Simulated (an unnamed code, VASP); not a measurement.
# Mg2Ge (Fm-3m): VASP beside the unnamed code

Aim: how closely do two programs agree when they are given the same cell, functional and k mesh? The cell is taken from a series of runs on this material, whose earlier steps may have relaxed, scaled, displaced or heated it; both programs get it as it stands.

Calculated with the unnamed code; plane waves, with VASP 6.6.1 beside it; PBE.

### Step 1. Starting point

The structure is cubic, space group Fm-3m (No. 225). The conventional cell has a = 6.369 Å, b = 6.369 Å, c = 6.369 Å, α = 90.00°, β = 90.00°, γ = 90.00°. Nearest to Mg lie 4 Ge at 2.76 Å. Ge has 8 Mg at 2.76 Å nearest. Farther neighbours are not listed.

Structure file:

```xyz
3
Lattice="0.0000 3.1843 3.1843 3.1843 0.0000 3.1843 3.1843 3.1843 0.0000" Properties=species:S:1:pos:R:3 pbc="T T T"
Mg    4.7764    4.7764    4.7764
Mg    1.5921    1.5921    1.5921
Ge    0.0000    0.0000    0.0000
```

### Step 2. VASP: relaxation of cell and atoms, PBE

The relaxed volume is the usual yardstick between codes: in a stiff, nearly cubic crystal its relative difference is about their pressure difference at one cell divided by the bulk modulus.

Lines of VASP's logs that name or quote its potential files are left out.

The input, INCAR:

```
  PREC = Accurate
  ENCUT = 600
  EDIFF = 1E-6
  ISMEAR = -1
  SIGMA = 0.05
  LREAL = F
  LASPH = T
  NELM = 100
  ALGO = Normal
  ISIF = 3
  LWAVE = F
  LCHARG = F
  GGA = PE
  IBRION = 2
  NSW = 80
  EDIFFG = -0.01
```

The input, POSCAR:

```
Mg2Ge
1.0
    0.0000000000      3.1842959000      3.1842959000
    3.1842959000      0.0000000000      3.1842959000
    3.1842959000      3.1842959000      0.0000000000
Mg Ge
2 1
Direct
    0.7500000000      0.7500000000      0.7500000000
    0.2500000000      0.2500000000      0.2500000000
    0.0000000000      0.0000000000      0.0000000000
```

The input, KPOINTS:

```
Automatic mesh
0
Gamma
  11 11 11
```

The projector-augmented-wave data sets are Mg and Ge_d (PBE family, release 64).

On the command line:

```sh
$ mpirun -np 1 vasp_std > vasp.out
```

Numbers of over 12 decimals in the logs are rounded to 6 here.

The program printed:

```text
[banner, memory and clock lines left out]
POSCAR found type information on POSCAR MgGe
 POSCAR found :  2 types and       3 ions
 LDA part: xc-table for (Slater+PW92), standard interpolation
 POSCAR, INCAR and KPOINTS ok, starting setup
 FFT: planning ... GRIDC
 FFT: planning ... GRID_SOFT
 FFT: planning ... GRID
 WAVECAR not read
 entering main loop
N       E                     dE             d eps       ncg     rms          rms(c)
DAV:   1     0.830353979559E+02    0.83035E+02   -0.98206E+03  1511   0.249E+03
DAV:   2     0.172637670181E+01   -0.81309E+02   -0.78714E+02  1531   0.452E+02
DAV:   3    -0.851907398871E+01   -0.10245E+02   -0.10062E+02  1811   0.104E+02
DAV:   4    -0.882648441819E+01   -0.30741E+00   -0.30731E+00  1676   0.190E+01
DAV:   5    -0.883335719765E+01   -0.68728E-02   -0.68725E-02  1867   0.307E+00    0.326E+00
DAV:   6    -0.843782371434E+01    0.39553E+00   -0.56627E-01  1806   0.433E+00    0.171E+00
DAV:   7    -0.835691847214E+01    0.80905E-01   -0.28355E-01  1796   0.379E+00    0.536E-01
DAV:   8    -0.835763139648E+01   -0.71292E-03   -0.17151E-02  1796   0.233E+00    0.124E-01
DAV:   9    -0.835754135327E+01    0.90043E-04   -0.13524E-03  1826   0.726E-01    0.276E-02
DAV:  10    -0.835755628795E+01   -0.14935E-04   -0.96803E-05  1596   0.877E-02    0.109E-02
DAV:  11    -0.835756145429E+01   -0.51663E-05   -0.14806E-05  1661   0.503E-02    0.387E-03
DAV:  12    -0.835756154623E+01   -0.91942E-07   -0.25150E-06  1695   0.191E-02
   1 F= -.83575615E+01 E0= -.83572444E+01  d E =-.835756E+01
[...]
2 F= -.83627547E+01 E0= -.83624658E+01  d E =-.519320E-02
[...]
3 F= -.83625592E+01 E0= -.83622749E+01  d E =-.499769E-02
       N       E                     dE             d eps       ncg     rms          rms(c)
DAV:   1    -0.836394288196E+01   -0.13834E-02   -0.16878E-02  1826   0.247E+00    0.196E-01
DAV:   2    -0.836300180011E+01    0.94108E-03   -0.16110E-03  1736   0.734E-01    0.993E-02
DAV:   3    -0.836275222589E+01    0.24957E-03   -0.32906E-04  1821   0.287E-01    0.303E-02
DAV:   4    -0.836272717894E+01    0.25047E-04   -0.24351E-05  1726   0.824E-02    0.109E-02
DAV:   5    -0.836272709726E+01    0.81680E-07   -0.66532E-07   880   0.997E-03
   4 F= -.83627271E+01 E0= -.83624399E+01  d E =-.516555E-02
[... lines that VASP prints between these steps are left out, but for these:]
 ZBRENT: interpolating
 reached required accuracy - stopping structural energy minimisation
```

From OUTCAR (step 2):

```text
 ion  position               nearest neighbor table
   1  0.750  0.750  0.750-   3 2.76   3 2.76   3 2.76   3 2.76   2 3.18   2 3.18   2 3.18   2 3.18
                             2 3.18   2 3.18
   2  0.250  0.250  0.250-   3 2.76   3 2.76   3 2.76   3 2.76   1 3.18   1 3.18   1 3.18   1 3.18
                             1 3.18   1 3.18
   3  0.000  0.000  0.000-   1 2.76   1 2.76   1 2.76   2 2.76   2 2.76   2 2.76   2 2.76   1 2.76

----------------------------------------------------------------------------------------

  volume of cell :      64.5759

  direct lattice vectors                    reciprocal lattice vectors
     0.000000000  3.184295900  3.184295900    -0.157020583  0.157020583  0.157020583
     3.184295900  0.000000000  3.184295900     0.157020583 -0.157020583  0.157020583
     3.184295900  3.184295900  0.000000000     0.157020583  0.157020583 -0.157020583

 Following reciprocal coordinates:
            Coordinates               Weight
  0.000000  0.000000  0.000000      1.000000
  0.090909  0.000000  0.000000      8.000000
  0.181818  0.000000  0.000000      8.000000
  0.272727  0.000000  0.000000      8.000000
  0.363636  0.000000  0.000000      8.000000
  0.454545  0.000000  0.000000      8.000000
  0.090909  0.090909  0.000000      6.000000
  0.181818  0.090909  0.000000     24.000000
  0.272727  0.090909  0.000000     24.000000
  0.363636  0.090909  0.000000     24.000000
  0.454545  0.090909  0.000000     24.000000
 -0.454545  0.090909  0.000000     24.000000
 -0.363636  0.090909  0.000000     24.000000
 -0.272727  0.090909  0.000000     24.000000
 -0.181818  0.090909  0.000000     24.000000
 -0.090909  0.090909  0.000000     12.000000
  0.181818  0.181818  0.000000      6.000000
  0.272727  0.181818  0.000000     24.000000
  0.363636  0.181818  0.000000     24.000000
  0.454545  0.181818  0.000000     24.000000
 -0.454545  0.181818  0.000000     24.000000
 -0.363636  0.181818  0.000000     24.000000
[...]
5     -20.2640      2.00000
      6      -5.4067      2.00000
      7      -0.4300      2.00000
      8       2.4209      2.00000
      9       2.5257      2.00000
     10       5.0536      0.00000
     11       6.1315      0.00000
     12       6.8840      0.00000
     13       7.8361      0.00000

 k-point    11 :       0.4545    0.0909    0.0000
  band No.  band energies     occupation
      1     -20.2813      2.00000
      2     -20.2806      2.00000
      3     -20.2805      2.00000
      4     -20.2642      2.00000
      5     -20.2640      2.00000
      6      -5.1075      2.00000
      7      -1.1034      2.00000
      8       2.1976      2.00000
      9       2.5068      2.00000
     10       4.9129      0.00000
     11       5.9819      0.00000
     12       6.5910      0.00000
     13       8.6144      0.00000

 k-point    12 :      -0.4545    0.0909    0.0000
  band No.  band energies     occupation
      1     -20.2813      2.00000
      2     -20.2806      2.00000
      3     -20.2804      2.00000
      4     -20.2641      2.00000
      5     -20.2640      2.00000
      6      -5.0115      2.00000
      7      -1.2932      2.00000
      8       2.0627      2.00000
      9       2.5895      2.00000
     10       4.8822      0.00000
     11       5.9972      0.00000
     12       6.4230      0.00000
     13       8.7320      0.00000

 k-point    13 :      -0.3636    0.0909    0.0000
  band No.  band energies     occupation
      1     -20.2813      2.00000
      2     -20.2806      2.00000
      3     -20.2806      2.00000
      4     -20.2641      2.00000
      5     -20.2640      2.00000
      6      -5.1947      2.00000
      7      -0.9193      2.00000
      8       2.0361      2.00000
      9       2.7591      2.00000
     10       4.9598      0.00000
     11       6.1862      0.00000
     12       6.4190      0.00000
     13       8.7201      0.00000

 [... further k-points ...]

------------------------ aborting loop because EDIFF is reached ----------------------------------------

  FORCE on cell =-STRESS in cart. coord.  units (eV):
  Direction    XX          YY          ZZ          XY          YZ          ZX
  --------------------------------------------------------------------------------------
  augment   126.31355   126.31355   126.31355    -0.00001    -0.00001    -0.00001
  -------------------------------------------------------------------------------------
  Total       -0.0240965     -0.0240965     -0.0240965      0.0000000      0.0000000     -0.0000000
  in kB       -0.5837267     -0.5837267     -0.5837267      0.0000000      0.0000000     -0.0000000
  external PRESSURE =      -0.5837267 kB  Pullay stress =       0.0000000 kB

 VOLUME and BASIS-vectors are now :
 -----------------------------------------------------------------------------
  energy-cutoff  :      600.00
  volume of cell :       66.14
      direct lattice vectors                 reciprocal lattice vectors
     0.000000000  3.209776705  3.209776705    -0.155774076  0.155774076  0.155774076
     3.209776705 -0.000000000  3.209776705     0.155774076 -0.155774076  0.155774076
     3.209776705  3.209776705  0.000000000     0.155774076  0.155774076 -0.155774076

 POSITION                                       TOTAL-FORCE (eV/Angst)
 -----------------------------------------------------------------------------------
      4.81467      4.81467      4.81467        -0.000000      0.000000     -0.000000
      1.60489      1.60489      1.60489         0.000000      0.000000     -0.000000
      0.00000      0.00000      0.00000         0.000000     -0.000000      0.000000
 -----------------------------------------------------------------------------------
    total drift:                               -0.000000      0.000000      0.000000

  FREE ENERGIE OF THE ION-ELECTRON SYSTEM (eV)
  ---------------------------------------------------
  free  energy   TOTEN  =        -8.3627270973 eV

  energy  without entropy=       -8.3621527932  energy(sigma->0) =       -8.36243995

 reached required accuracy - stopping structural energy minimisation

[... 11 further parts left out ...]
```

### Step 3. The unnamed code: relaxation of cell and atoms, PBE

The unnamed code runs on its default PAW (the set named soft_2) files.

The same cell, functional, mesh and smearing now go to the unnamed code.

The input, input.yaml:

```yaml
crystal:
  lattice:
    - [0.0, 3.1842959, 3.1842959]
    - [3.1842959, 0.0, 3.1842959]
    - [3.1842959, 3.1842959, 0.0]
  atoms:
    - { symbol: Mg, position: [0.75, 0.75, 0.75] }
    - { symbol: Mg, position: [0.25, 0.25, 0.25] }
    - { symbol: Ge, position: [0.0, 0.0, 0.0] }
basis:
  ecutwfc: 420
  xc_grid: 2
hamiltonian:
  xc: pbe
kpoints:
  mp_grid: { grid: [11, 11, 11] }
scf:
  occupations: { method: fermi_dirac, width: 0.05 }
  max_iter: 150
output:
  forces: true
  stress: true
relax:
  f_tol: 0.01
  max_steps: 60
  cell: {}
checkpoint:
  write: "../pbe.run"
  compress: false
  write_wavefunctions: false
  write_every: 100000
```

On the command line:

```sh
$ dft run input.yaml --threads 1 --pin off --max-ram 2355MiB --backend cpu --events-out ev --progress --plain --runs-dir out
```

The program printed:

```text
Engine: dft, aarch64-unknown-linux-gnu
Pseudopotentials: kind: paw
Pseudopotential: Mg, paw, valence charge 10, recommended cutoff 420 eV (normal), Mg.paw
Pseudopotential: Ge, paw, valence charge 14, recommended cutoff 420 eV (normal), Ge.paw
Functional definition: PBE
  parameter kappa = 0.804
  parameter beta = 0.066725
  exchange = pbe_x(kappa = kappa, mu = beta*pi^2/3)
  correlation = pbe_c(beta = beta)
Crystal: 3 atoms, lattice volume = 64.576 Å³
Basis set: ecut = 420 eV, 1243 PW (Γ), exchange–correlation on 64×64×64 points (8 copies of the dense FFT grid, shifted against one another)
Bands: 21, of which v1, the nominal top of the filled ones, is band 17 counted from 1 (16 counted from 0)
Symmetry: 48 space group operations
Space group: Fm-3m (ITA 225), of the structure as read, at distance tolerance 4.0e-5 Å
k-points: 56 of 1331
Non-local potential: Mg, projectors of the file, l = 0: 3, l = 1: 2, l = 2: 1
Non-local potential: Ge, projectors of the file, l = 0: 2, l = 1: 2, l = 2: 3, l = 3: 1
PAW form: soft (Blöchl's): semilocal exchange-correlation on the pseudo side does not see the compensation charge
PAW one-centre angular grid: Mg, 110 points (default); XC on 64 Gauss nodes
PAW one-centre angular grid: Ge, 590 points (default); XC on 64 Gauss nodes
Initial density: superposition of atomic densities (neutral atoms: chi_scale 0, normalization atom), corrected by the library's trained network
Initial wavefunctions: pseudopotential atomic-orbital guess
Functional: x = pbe(κ = 0.804, μ = 0.219515), c = pbe(β = 0.066725)
SCF iter   1: F=—  HF=-8143.420549 eV  |F-HF|=—  |Δ(HF+E_count)|=         —  Δρ=4.75e-3  dr2=3.78e-2  ethr=1.77e-3  ⟨swp⟩=5.9  Hψ=5196  notcnv=0
preconditioner: auto → none  [insulator: Δε(μ)=0.120 eV  Ē_g=7.399 eV  σ=0.050 eV  W_gap=0.53  n_scr=14 (ndim 8)  ℏωp=13.1 eV  f_vac=0.038  D(μ)=0.11/eV (n_scr^D=0)  ε∞_Penn≈4.1]
SCF iter   2: F=—  HF=-8143.409915 eV  |F-HF|=—  |Δ(HF+E_count)|=   1.06e-2  Δρ=1.41e-3  dr2=1.30e-3  ethr=1.11e-4  ⟨swp⟩=2.0  Hψ=2051  notcnv=0
SCF iter   3: F=—  HF=-8143.409855 eV  |F-HF|=—  |Δ(HF+E_count)|=   6.02e-5  Δρ=7.97e-4  dr2=3.35e-4  ethr=3.84e-6  ⟨swp⟩=2.0  Hψ=1672  notcnv=0
SCF iter   4: F=—  HF=-8143.409930 eV  |F-HF|=—  |Δ(HF+E_count)|=   7.46e-5  Δρ=1.90e-4  dr2=2.46e-5  ethr=9.84e-7  ⟨swp⟩=2.0  Hψ=1681  notcnv=0
SCF iter   5: F=—  HF=-8143.409932 eV  |F-HF|=—  |Δ(HF+E_count)|=   2.09e-6  Δρ=1.90e-5  dr2=1.51e-7  ethr=7.23e-8  ⟨swp⟩=2.0  Hψ=1684  notcnv=0
SCF iter   6: F=-8143.409932 eV  HF=-8143.409932 eV  |F-HF|=1.05e-8  |Δ(HF+E_count)|=   2.12e-7  Δρ=3.92e-6  dr2=6.42e-9  ethr=2.94e-10  ⟨swp⟩=4.0  Hψ=3811  notcnv=0
SCF 1 converged in 6 iterations: F = -8143.409932 eV  dr2 = 6.42e-9
  greatest PAW one-centre occupation: 1.000 electrons in one spin orbital (limit 2), on the Mg atom at site 1 (counted from 0), in its partial waves of l = 0
relax step   1: F+E_penalty+E_count = -8143.40993222 eV  Δ(F+E_penalty+E_count) = +0.000e0 eV  max|allowed force component| = 2.159e-17 eV/Å  Δτ_max = 0.0000 Å  P = +1.301 GPa  Ω = 64.576 Å³  (6 SCF iters, dr2 threshold 1.00e-7 eV, accepted)
[...]
relax step   2: F+E_penalty+E_count = -8143.41601023 eV  Δ(F+E_penalty+E_count) = -6.078e-3 eV  max|allowed force component| = 8.211e-17 eV/Å  Δτ_max = 0.0000 Å  P = -0.252 GPa  Ω = 66.546 Å³  energy of the carried Pulay correction = -1.303e-4 eV  (5 SCF iters, dr2 threshold 3.00e-7 eV, accepted)
[...]
relax step   3: F+E_penalty+E_count = -8143.41630071 eV  Δ(F+E_penalty+E_count) = -2.905e-4 eV  max|allowed force component| = 3.701e-17 eV/Å  Δτ_max = 0.0000 Å  P = -0.010 GPa  Ω = 66.218 Å³  energy of the carried Pulay correction = -1.089e-4 eV  (3 SCF iters, dr2 threshold 1.59e-7 eV, accepted)
[...]
relax step   4: F+E_penalty+E_count = -8143.41640659 eV  Δ(F+E_penalty+E_count) = -1.059e-4 eV  max|allowed force component| = 3.084e-17 eV/Å  Δτ_max = 0.0000 Å  P = -0.010 GPa  Ω = 66.218 Å³  stress off target by 9.83e-3 GPa  SCF on the basis re-selected at this cell (its energy is not comparable with the rows above)  (7 SCF iters)
basis re-selected at this cell: Δ(F+E_penalty+E_count) = -1.059e-4 eV, ΔP = -0.000 GPa vs the last step (what re-selecting the basis moved, of the pressure what is left beyond the Pulay correction that the steps carried, after the strain that the cell walked since its last selection, with what the two solves' SCF thresholds leave and, on support functions, any second-order correction that the steps lacked; it is no m [...]
SCF converged after 7 iterations
Free energy (F): -8143.416407 eV
Harris-Foulkes:  -8143.416407 eV  (|F-HF|=1.82e-12)
Internal energy: -8143.415843 eV  (E = F + TS)
E sigma→0 (E₀):  -8143.416125 eV
Entropy (-TS):   -0.000563 eV (-0.188 meV/atom)
Fermi energy:    6.851323 eV
--- Per-component energies (eV) ---
  E_band       = -858.269042
  E_kinetic    = 262.823519
  E_local      = -5766.302931  (includes V_loc(G=0)·N_el)
  E_nonlocal   = 609.193433
  E_hartree    = 2272.647654
  E_xc         = -133.568603
  E_vxc        = -139.509286  (∫ρ·V_xc dr)
  E_paw        = -2604.937118  (= ΣΔE_a)
  E_vpaw       = -369.769384  (= ΣTr[D̂ρ^β])
  E_aug_tail   = 0.000275  (compensation charges beyond the density's cutoff)
  E_ewald      = -2783.272071
  E_smearing   = -0.000563  (= −TS)
  E_closure    = 0.000000  (closes the sum)
  Σ components = -8143.416407   (vs F -8143.416407, Δ=0.00e0)
--- Forces (eV/Å), atoms counted from 1 ---
  atom   1  Mg    -0.00000000    -0.00000000    -0.00000000
  atom   2  Mg     0.00000000     0.00000000     0.00000000
  atom   3  Ge    -0.00000000     0.00000000     0.00000000
  max |Σ_I F_I| component: 3.93e-17 eV/Å
--- Stress (GPa, compression-positive) ---
       -0.009830      -0.000000      -0.000000
       -0.000000      -0.009830      -0.000000
       -0.000000      -0.000000      -0.009830
  P = ⅓ Tr σ = -0.0098 GPa (-0.098 kbar)
--- Relaxed structure (3 steps of the walk, 3 accepted, 1 SCFs on fresh bases) ---
  F+E_penalty+E_count = -8143.41640659 eV   max|allowed force component| = 3.084e-17 eV/Å   (the final SCF, on the basis selected at the relaxed cell)
  cell:  # Å, volume = 66.2182 Å³
    - [0, 3.211066, 3.211066]
    - [3.211066, 0, 3.211066]
    - [3.211066, 3.211066, 0]
  atoms:
    - { symbol: Mg, position: [0.750000, 0.750000, 0.750000] }
    - { symbol: Mg, position: [0.25, 0.25, 0.25] }
    - { symbol: Ge, position: [0, 0, 0] }
```

The job ended after 11 s (1 thread of Arm Neoverse V2, shared host; peak memory 0.35 GiB).

### Step 4. Comparison

Known differences besides the potentials themselves: the data sets hold 34 valence electrons in the unnamed code (on its default PAW (the set named soft_2) files) and 18 in VASP; the cutoff is 420 eV in the unnamed code and 600 eV in VASP; the unnamed code adds a Pulay correction to the stress that steers its cell, VASP none. Total energies have different zeros and are not compared.

The two programs side by side:

| quantity | unnamed code | VASP | difference |
| --- | --- | --- | --- |
| volume (Å³) | 66.22 | 66.14 | +0.12 % |
| edge a after relaxation, in the typed setting (Å) | 4.541 | 4.539 | +0.04 % |

### Step 5. Summary of results

- difference in volume (relaxation of cell and atoms, PBE): 0.12 %

The difference in volume is 0.12 % (relaxation of cell and atoms, PBE), within the 1.2 % picked in this series as the mark of a large difference, as far as the stopping tolerances let one tell. The data sets hold unlike numbers of valence electrons (34 in the unnamed code and 18 in VASP), so part of the differences may come from the potentials. Such differences can come from data sets, numerical settings and the points named under the comparisons, not from the functional's error against experiment.

[Lines on the potential files, build, host, timing and source positions are cut from VASP's logs without a mark.]

[Logs are printed without paths, hosts, clocks, repeated set-up lines and the standing remarks that a program may print on its own settings, such as how far it seeks lower states.]

[Hosts, paths, dates, database ids (printed as entryN), source tags and the programs' standing remarks are cut or masked in the printed files.]

[VASP runs that did not converge can be left out without a line of their own.]
